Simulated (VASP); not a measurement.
# NbB2 in VASP: further runs

Runs on NbB2. Level: PBEsol. Tasks: single point.

All numbers are computed with VASP 6.6.1; they aren't measurements. Logs are shortened: lines on timing, memory, paths and dates and some standing lists are left out, and cuts for length are marked.

## 1. The cell of the first run

The structure is hexagonal, space group P6/mmm (No. 191). Conventional cell: a = 3.086 Å, b = 3.086 Å, c = 3.306 Å, α = 90.00°, β = 90.00°, γ = 120.00°. Nb (site symmetry 6/mmm) has 12 B at 2.43 Å and 8 Nb at 3.09 to 3.31 Å within 3.4 Å. Within 2.5 Å of B (site symmetry -6m2) lie 3 B at 1.78 Å and 6 Nb at 2.43 Å.

## 2. Single point, PBEsol

INCAR reads:

```
  PREC = Accurate
  ENCUT = 520
  EDIFF = 1E-6
  ISMEAR = 0
  SIGMA = 0.05
  LREAL = False
  LASPH = True
  NELM = 80
  ALGO = Normal
  ISIF = 2
  LWAVE = False
  LCHARG = True
  GGA = PS
  LELF = True
  LVHAR = True
  NBANDS = 16
```

KPOINTS reads:

```
regular mesh
0
Gamma
  12 12 10
```

POSCAR reads:

```
NbB2
1.0
    3.0860000000      0.0000000000      0.0000000000
   -1.5430000000      2.6725543961      0.0000000000
    0.0000000000      0.0000000000      3.3060000000
Nb B
1 2
Direct
    0.0000000000      0.0000000000      0.0000000000
    0.3333333333      0.6666666667      0.5000000000
    0.6666666667      0.3333333333      0.5000000000
```

Potentials or basis: VASP PAW PBE potentials, release 64 (Nb_sv, B).

Launch:

```sh
$ cat potpaw_PBE.64/Nb_sv/POTCAR potpaw_PBE.64/B/POTCAR > POTCAR
$ mpirun -np 1 vasp_std > vasp.out
```

OUTCAR:

```text
PREC = Accurate
   ENCUT = 520
   EDIFF = 1E-6
   ISMEAR = 0
   LREAL = False
   LASPH = True
   NELM = 80
   ISIF = 2
   GGA = PS

 ion  position               nearest neighbor table
   1  0.000  0.000  0.000-   2 2.43   3 2.43   2 2.43   3 2.43   3 2.43   3 2.43   2 2.43   2 2.43
                             3 2.43   3 2.43   2 2.43   2 2.43
   2  0.333  0.667  0.500-   3 1.78   3 1.78   3 1.78   1 2.43   1 2.43   1 2.43   1 2.43   1 2.43
                             1 2.43
   3  0.667  0.333  0.500-   2 1.78   2 1.78   2 1.78   1 2.43   1 2.43   1 2.43   1 2.43   1 2.43
                             1 2.43

  LATTYP: Found a hexagonal cell.
 ALAT       =     3.0860000000
 C/A-ratio  =     1.0712896954

  Lattice vectors:

 A1 = (   3.0860000000,   0.0000000000,   0.0000000000)
 A2 = (  -1.5430000000,   2.6725543961,   0.0000000000)
 A3 = (   0.0000000000,   0.0000000000,   3.3060000000)

Analysis of symmetry for initial positions (statically):
=====================================================================
 Subroutine PRICEL returns:
 Original cell was already a primitive cell.

 Routine SETGRP: Setting up the symmetry group for a
 hexagonal supercell.

 Subroutine GETGRP returns: Found 24 space group operations
 (whereof 24 operations were pure point group operations)
 out of a pool of 24 trial point group operations.

The static configuration has the point symmetry D_6h.

Analysis of symmetry for dynamics (positions and initial velocities):
=====================================================================
 Subroutine PRICEL returns:
 Original cell was already a primitive cell.

 Routine SETGRP: Setting up the symmetry group for a
 hexagonal supercell.

 Subroutine GETGRP returns: Found 24 space group operations
 (whereof 24 operations were pure point group operations)
 out of a pool of 24 trial point group operations.

The dynamic configuration has the point symmetry D_6h.

 Subroutine INISYM returns: Found 24 space group operations
 (whereof 24 operations are pure point group operations),
 and found     1 'primitive' translations

----------------------------------------------------------------------------------------

                                     Primitive cell

  volume of cell :      27.2662

  direct lattice vectors                    reciprocal lattice vectors
     3.086000000  0.000000000  0.000000000     0.324044070  0.187086931  0.000000000
    -1.543000000  2.672554396  0.000000000     0.000000000  0.374173862  0.000000000
     0.000000000  0.000000000  3.306000000     0.000000000  0.000000000  0.302480339

  length of vectors
     3.086000000  3.086000000  3.306000000     0.374173862  0.374173862  0.302480339

  position of ions in fractional coordinates (direct lattice)
     0.000000000  0.000000000  0.000000000
     0.333333333  0.666666667  0.500000000
     0.666666667  0.333333333  0.500000000

  ion indices of the primitive-cell ions
   primitive index   ion index
                 1           1
                 2           2
                 3           3

----------------------------------------------------------------------------------------

 KPOINTS: regular mesh

Automatic generation of k-mesh.
 Grid dimensions read from file:
 generate k-points for:   12   12   10

 Generating k-lattice:

  Cartesian coordinates                     Fractional coordinates (reciprocal lattice)
     0.027003672  0.015590578  0.000000000     0.083333333  0.000000000  0.000000000
     0.000000000  0.031181155  0.000000000     0.000000000  0.083333333  0.000000000
     0.000000000  0.000000000  0.030248034     0.000000000  0.000000000  0.100000000

  Length of vectors
     0.031181155  0.031181155  0.030248034

  Shift w.r.t. Gamma in fractional coordinates (k-lattice)
     0.000000000  0.000000000  0.000000000

 Subroutine IBZKPT returns following result:
 ===========================================

 Found    114 irreducible k-points:

 Following reciprocal coordinates:
            Coordinates               Weight
  0.000000  0.000000  0.000000      1.000000
  0.083333 -0.000000  0.000000      6.000000
  0.166667 -0.000000  0.000000      6.000000
  0.250000 -0.000000  0.000000      6.000000
  0.333333 -0.000000  0.000000      6.000000
  0.416667 -0.000000  0.000000      6.000000
[... 16 lines left out ...]
  0.250000 -0.000000  0.100000     12.000000
  0.333333 -0.000000  0.100000     12.000000
 [... further k-points ...]
   k-points           NKPTS =    114   k-points in BZ     NKDIM =    114   number of bands    NBANDS=     16
   number of dos      NEDOS =    301   number of ions     NIONS =      3
   total plane-waves  NPLWV =  16128
   dimension x,y,z NGX =    24 NGY =   24 NGZ =   28
   dimension x,y,z NGXF=    48 NGYF=   48 NGZF=   56
   ions per type =               1   2
   NGX,Y,Z   is equivalent  to a cutoff of  12.93, 12.93, 14.08 a.u.
   NGXF,Y,Z  is equivalent  to a cutoff of  25.86, 25.86, 28.16 a.u.
 SYSTEM =  unknown system
   PREC   = accura    normal or accurate (medium, high low for compatibility)
   ISTART =      0    job   : 0-new  1-cont  2-samecut
   ICHARG =      2    charge: 1-file 2-atom 10-const
   ISPIN  =      1    spin polarized calculation?
   LNONCOLLINEAR =      F non collinear calculations
   LSORBIT =      F    spin-orbit coupling
   LASPH  =      T    aspherical Exc in radial PAW
   ENCUT  =  520.0 eV  38.22 Ry    6.18 a.u.   5.74  5.74  6.15*2*pi/ulx,y,z
   NELM   =     80;   NELMIN=  2; NELMDL= -5     # of ELM steps
   EDIFF  = 0.1E-05   stopping-criterion for ELM
   LREAL  =      F    real-space projection
   EDIFFG = 0.1E-04   stopping-criterion for IOM
   NSW    =      0    number of steps for IOM
   IBRION =     -1    ionic relax: 0-MD 1-quasi-New 2-CG
   NFREE  =      0    steps in history (QN), initial steepest desc. (CG)
   ISIF   =      2    stress and relaxation
   ISYM   =      2    0-nonsym 1-usesym 2-fastsym
   POTIM  = 0.5000    time-step for ionic-motion
   TEBEG  =    0.0;   TEEND  =   0.0 temperature during run
   PSTRESS=    0.0 pullay stress
   NELECT =      19.0000    total number of electrons
   NUPDOWN=      -1.0000    fix difference up-down
   EMIN   =  10.00;   EMAX   =-10.00  energy-range for DOS
   EFERMI =   0.00;   METHOD = LEGACY
   ISMEAR =     0;   SIGMA  =   0.05  broadening in eV -4-tet -1-fermi 0-gaus
   EFERMI_NEDOS =   21; number of points for ismear=-14 and -15
   IALGO  =     38    algorithm
   IMIX   =      4    mixing-type and parameters
     AMIX     =   0.40;   BMIX     =  1.00
     AMIX_MAG =   1.60;   BMIX_MAG =  1.00
  volume/ion in A,a.u.               =       9.09        61.33
  Fermi-wavevector in a.u.,A,eV,Ry     =   1.451390  2.742730 28.661138  2.106534
  Thomas-Fermi vector in A             =   2.568893
   LORBIT       =      0    0 simple, 1 ext, 2 COOP (PROOUT), +10 PAW based schemes
   GGA     = PS    functional components
   LHFCALC =     F    Hartree Fock is set to
   AEXX    =    0.0000 exact exchange contribution
   IVDW    =     0    specifies the selected vdW correction
   LEPSILON=     F    determine dielectric tensor
   LRPA    =     F    only Hartree local field effects (RPA)
 non-spin polarized calculation
 Gauss-broadening in eV      SIGMA  =   0.05
  energy-cutoff  :      520.00
  volume of cell :       27.27
 maximum number of plane-waves:       752
 NGX is ok and might be reduce to    24
   NGX = 11   NGY = 11   NGZ = 13

 number of electron      19.0000002 magnetization

 Free energy of the ion-electron system (eV)
  ---------------------------------------------------
  ext. energy  EPLUGINS =         0.00000000
  ---------------------------------------------------
  free energy    TOTEN  =       -27.40728276 eV

  energy without entropy =      -27.40478588  energy(sigma->0) =      -27.40603432

 E-fermi :  12.6771     XC(G=0): -13.2433

 val. band max:       12.6698905047   @ k =   0.3333   0.3333   0.0000
 cond. band min:      12.6797528969   @ k =   0.0833  -0.0000   0.2000
 fundamental gap:      0.0098623922
 Fermi energy:        12.6770809427

 k-point     1 :       0.0000    0.0000    0.0000
  band No.  band energies     occupation
      1     -43.0036      2.00000
      2     -19.2199      2.00000
      3     -18.7500      2.00000
      4     -18.7500      2.00000
      5      -1.7214      2.00000
      6       8.2682      2.00000
[... 8 lines left out ...]
     15      16.9685      0.00000
     16      17.1077      0.00000

 k-point     2 :       0.0833   -0.0000    0.0000
  band No.  band energies     occupation
      1     -42.9973      2.00000
      2     -19.2108      2.00000
      3     -18.8058      2.00000
      4     -18.7624      2.00000
      5      -1.5767      2.00000
      6       7.9291      2.00000
[... 8 lines left out ...]
     15      17.6665      0.00000
     16      17.9779      0.00000

 k-point     3 :       0.1667   -0.0000    0.0000
  band No.  band energies     occupation
      1     -42.9799      2.00000
      2     -19.1858      2.00000
      3     -18.9557      2.00000
      4     -18.7963      2.00000
      5      -1.1585      2.00000
      6       7.0476      2.00000
[... 8 lines left out ...]
     15      19.0607      0.00000
     16      19.0788      0.00000

 k-point     4 :       0.2500   -0.0000    0.0000
  band No.  band energies     occupation
      1     -42.9561      2.00000
      2     -19.1551      2.00000
      3     -19.1514      2.00000
      4     -18.8422      2.00000
      5      -0.5069      2.00000
      6       5.9498      2.00000
[... 8 lines left out ...]
     15      18.9480      0.00000
     16      20.9861      0.00000

 k-point     5 :       0.3333   -0.0000    0.0000
  band No.  band energies     occupation
      1     -42.9322      2.00000
      2     -19.3488      2.00000
      3     -19.1168      2.00000
      4     -18.8876      2.00000
      5       0.3267      2.00000
      6       4.7942      2.00000
[... 8 lines left out ...]
     15      19.8680      0.00000
     16      21.9146      0.00000

 k-point     6 :       0.4167   -0.0000    0.0000
  band No.  band energies     occupation
      1     -42.9146      2.00000
      2     -19.4872      2.00000
      3     -19.0913      2.00000
      4     -18.9206      2.00000
      5       1.2802      2.00000
      6       3.6539      2.00000
[... 8 lines left out ...]
     15      20.7176      0.00000
     16      21.0227      0.00000
[... 267 lines left out ...]
 k-point    21 :       0.0833   -0.0000    0.1000
  band No.  band energies     occupation
      1     -42.9950      2.00000
      2     -19.2481      2.00000
      3     -18.8025      2.00000
      4     -18.7594      2.00000
      5      -1.4166      2.00000
      6       7.7114      2.00000
[... 8 lines left out ...]
     15      17.9830      0.00000
     16      18.3683      0.00000

 k-point    22 :       0.1667   -0.0000    0.1000
  band No.  band energies     occupation
      1     -42.9777      2.00000
      2     -19.2223      2.00000
      3     -18.9517      2.00000
      4     -18.7931      2.00000
      5      -1.0126      2.00000
      6       7.0690      2.00000
[... 8 lines left out ...]
     15      18.8702      0.00000
     16      19.7286      0.00000

 k-point    23 :       0.2500   -0.0000    0.1000
  band No.  band energies     occupation
      1     -42.9539      2.00000
      2     -19.1881      2.00000
      3     -19.1488      2.00000
      4     -18.8387      2.00000
      5      -0.3847      2.00000
      6       5.9101      2.00000
[... 8 lines left out ...]
     15      19.3994      0.00000
     16      21.1616      0.00000

 k-point    24 :       0.3333   -0.0000    0.1000
  band No.  band energies     occupation
      1     -42.9300      2.00000
      2     -19.3437      2.00000
      3     -19.1503      2.00000
      4     -18.8838      2.00000
      5       0.4190      2.00000
      6       4.7155      2.00000
[... 8 lines left out ...]
     15      19.3914      0.00000
     16      22.5008      0.00000

 [... further k-points ...]

------------------------ aborting loop because EDIFF is reached ----------------------------------------

  FORCE on cell =-STRESS in cart. coord.  units (eV):
  Direction    XX          YY          ZZ          XY          YZ          ZX
  --------------------------------------------------------------------------------------
  -------------------------------------------------------------------------------------
  Total        0.1820055      0.1820055     -0.2331477     -0.0000000     -0.0000000     -0.0000000
  in kB       10.6947272     10.6947272    -13.6998666     -0.0000000     -0.0000000     -0.0000000
  external PRESSURE =       2.5631960 kB  Pullay stress =       0.0000000 kB

 VOLUME and BASIS-vectors are now :
 -----------------------------------------------------------------------------
  energy-cutoff  :      520.00
  volume of cell :       27.27
      direct lattice vectors                 reciprocal lattice vectors
     3.086000000  0.000000000  0.000000000     0.324044070  0.187086931  0.000000000
    -1.543000000  2.672554396  0.000000000     0.000000000  0.374173862  0.000000000
     0.000000000  0.000000000  3.306000000     0.000000000  0.000000000  0.302480339

 POSITION                                       TOTAL-FORCE (eV/Angst)
 -----------------------------------------------------------------------------------
      0.00000      0.00000      0.00000        -0.000000      0.000000      0.000000
     -0.00000      1.78170      1.65300         0.000000      0.000000      0.000000
      1.54300      0.89085      1.65300        -0.000000      0.000000     -0.000000
 -----------------------------------------------------------------------------------
    total drift:                               -0.000000      0.000000     -0.000000

  FREE ENERGIE OF THE ION-ELECTRON SYSTEM (eV)
  ---------------------------------------------------
  free  energy   TOTEN  =       -27.4072827572 eV

  energy  without entropy=      -27.4047858843  energy(sigma->0) =      -27.40603432
```

It took 44 s on 1 thread of Intel Xeon 8259CL, shared host; peak memory 0.18 GiB.

Results:

| Quantity | Value |
| --- | --- |
| Free energy | -27.4073 eV |
| Pressure | 0.3 GPa |
| Band gap on the k mesh | zero (an odd number of electrons rules out a gap without spin polarisation) |

Levels at points of the mesh, in eV from the Fermi level:
```
           k point  band 6  band 7  band 8  band 9  band 10  band 11  band 12  band 13
(0.00, 0.00, 0.00)   -4.41   -4.39   -4.39   -3.21     1.25     1.25     3.14     3.14
(0.50, 0.00, 0.00)   -9.84   -5.32   -4.57   -4.30     0.29     1.71     2.60     3.21
(0.00, 0.00, 0.50)   -8.72   -2.00   -2.00   -1.82    -1.82    -1.23    -1.23     0.59
(0.50, 0.00, 0.50)   -8.23   -6.34   -5.92   -3.45     2.14     2.98     3.58     5.10
```

Caveat: the PAW data sets were made with another functional, which shifts forces and pressure a little.

## 3. Single point, PBEsol

INCAR reads:

```
  ALGO = Normal
  EDIFF = 1E-7
  ENCUT = 520
  GGA = PS
  ISIF = 2
  ISMEAR = 0
  LASPH = T
  LCHARG = T
  LELF = T
  LREAL = F
  LVHAR = T
  LWAVE = F
  NBANDS = 16
  NELM = 100
  PREC = Accurate
  SIGMA = 0.05
```

KPOINTS reads:

```
k-points
0
Gamma
  12 12 10
```

POSCAR, as its differences from that of step 2:

```diff
@@ -9,3 +9,3 @@
     0.0000000000      0.0000000000      0.0000000000
-    0.3333333333      0.6666666667      0.5000000000
+    0.3520420264      0.7040840529      0.5000000000
     0.6666666667      0.3333333333      0.5000000000
```

Potentials or basis: VASP PAW PBE potentials, release 64 (Nb_sv, B).

Launch:

```sh
$ cat potpaw_PBE.64/Nb_sv/POTCAR potpaw_PBE.64/B/POTCAR > POTCAR
$ mpirun -np 1 vasp_std > vasp.out
```

It took 2.4 min on 1 thread of Intel Xeon 8259CL, shared host; peak memory 0.23 GiB.

Results (log left out):

| Item | Value |
| --- | --- |
| Free energy | -27.3210 eV |
| Pressure | 1.5 GPa |
| Largest force | 1.803 eV/Å |
| Band gap on the k mesh | zero (an odd number of electrons rules out a gap without spin polarisation) |

Forces on the atoms (eV/Å):
```
Nb   0.000  0.546  0.000
B    0.000 -1.803  0.000
B    0.000  1.257  0.000
```

Stress tensor (GPa, compression positive):
```
 1.28  0.00  0.00
 0.00  3.71  0.00
 0.00  0.00 -0.54
```

Levels at points of the mesh, in eV from the Fermi level:
```
           k point  band 5  band 6  band 7  band 8  band 9  band 10  band 11  band 12  band 13  band 14
(0.00, 0.00, 0.00)  -14.34   -4.68   -4.33   -3.97   -3.16     1.22     1.38     2.76     3.34     3.75
(0.50, 0.00, 0.00)  -10.43   -9.87   -5.41   -4.72   -4.15     0.35     2.12     2.68     3.32     5.98
(0.00, 0.50, 0.00)  -10.89   -9.61   -4.99   -4.46   -4.01     0.29     1.19     2.64     3.19     6.19
(0.00, 0.00, 0.50)  -11.95   -8.65   -2.60   -2.19   -1.33    -1.22    -1.21    -1.13     0.65     4.39
(0.50, 0.00, 0.50)  -11.48   -7.98   -6.28   -5.74   -3.51     2.22     3.04     3.33     5.02     5.33
(0.00, 0.50, 0.50)  -11.19   -8.54   -6.22   -6.09   -3.11     2.12     3.04     3.80     5.16     5.49
```

Caveat: the PAW data sets were made with another functional, which shifts forces and pressure a little.
